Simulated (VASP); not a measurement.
## ZrSi2W: pressure against volume, fitted and tested on a withheld row

System: ZrSi2W, 1 W, 1 Zr and 2 Si in the cell, space group R-3m. It takes the structure of a Materials Project entry for ZrWC2 (space group 166 there), with some of its atoms replaced by other elements, volume scaled by an estimate. From the study “A VASP study of ZrSi2W (PBEsol + D3): structure first, properties next”.

Method: PBEsol with D3; plane waves and PAW (W, Zr_sv, Si); invented cell (VASP 6.6.1). Settings shared by all rows: PAW datasets (W, Zr_sv, Si), PAW release PBE 64, 7×7×7 k-mesh, ENCUT 400 eV, ISMEAR -1, SIGMA 0.05 eV. The k-sampling is coarse for a metal, so the Fermi level, pressures and the shape of the cell carry errors. All values are for a static lattice at zero temperature.

Each row is one run; the cell is scaled evenly and the fractional positions agree within 0.0002.

Results; the value marked ? is withheld:

| volume (Å³/atom) | pressure (GPa) |
| --- | --- |
| 15.756 | 11.72 |
| 16.091 | 7.39 |
| 16.426 | 3.49 |
| 16.761 | ? |
| 17.097 | -3.24 |
| 17.432 | -6.12 |
| 17.767 | -8.72 |

Fit the rows given and predict the pressure at volume = 16.761 Å³/atom.

**Law.** The bulk modulus is B = −dP/d ln V, and it changes with volume, so the pressure is fitted as a parabola in u = ln(V/16.761). In symbols, P = c0 + c1 u + c2 u², with pressure in GPa.

**Fit.** Least squares on 6 rows gives c0 = -0.044617, c1 = -168.671 and c2 = 344.879.

| volume (Å³/atom) | u | computed | fit | computed − fit |
| --- | --- | --- | --- | --- |
| 15.756 | -0.061834 | 11.72 | 11.704 | 0.016 |
| 16.091 | -0.040795 | 7.39 | 7.410 | -0.020 |
| 16.426 | -0.020189 | 3.49 | 3.501 | -0.011 |
| 17.097 | 0.019848 | -3.24 | -3.257 | 0.017 |
| 17.432 | 0.039253 | -6.12 | -6.134 | 0.014 |
| 17.767 | 0.058288 | -8.72 | -8.704 | -0.016 |

At V = 16.761, where u = 0, the slope gives B = −dP/d ln V = 169 GPa. The fit crosses zero pressure at u = -2.6e-4, V = 16.76 Å³/atom.

Shape and fractional positions are held, so this modulus can lie above that of a cell free to relax.

**Prediction.** At volume = 16.761 Å³/atom, u = 0, so the law predicts -0.045 GPa. The computed value is -0.04 GPa, within one unit of its last digit of the prediction. The row lies between fitted rows, so this is an interpolation. The miss is of the size of the rounding of the printed values.

Wall times in the study that this comes from, which may hold more runs than are used here (VASP, SCF, PBEsol with dispersion, ZrSi2W, 4 atoms, k-mesh 7×7×7, cutoff 400 eV): 6 runs, 59 to 89 s each, on 2 MPI ranks of AMD EPYC 7R43 (Zen 3), shared host.

[Hosts, paths, dates, database ids (printed as entryN), source tags and the programs' standing remarks are cut or masked in the printed files.]

[A measured line is paired with the nearest computed mode of its activity, which favours agreement.]

[In band tables of VASP the shares of atoms and orbitals are scaled to a sum of 1 inside the atoms' spheres.]
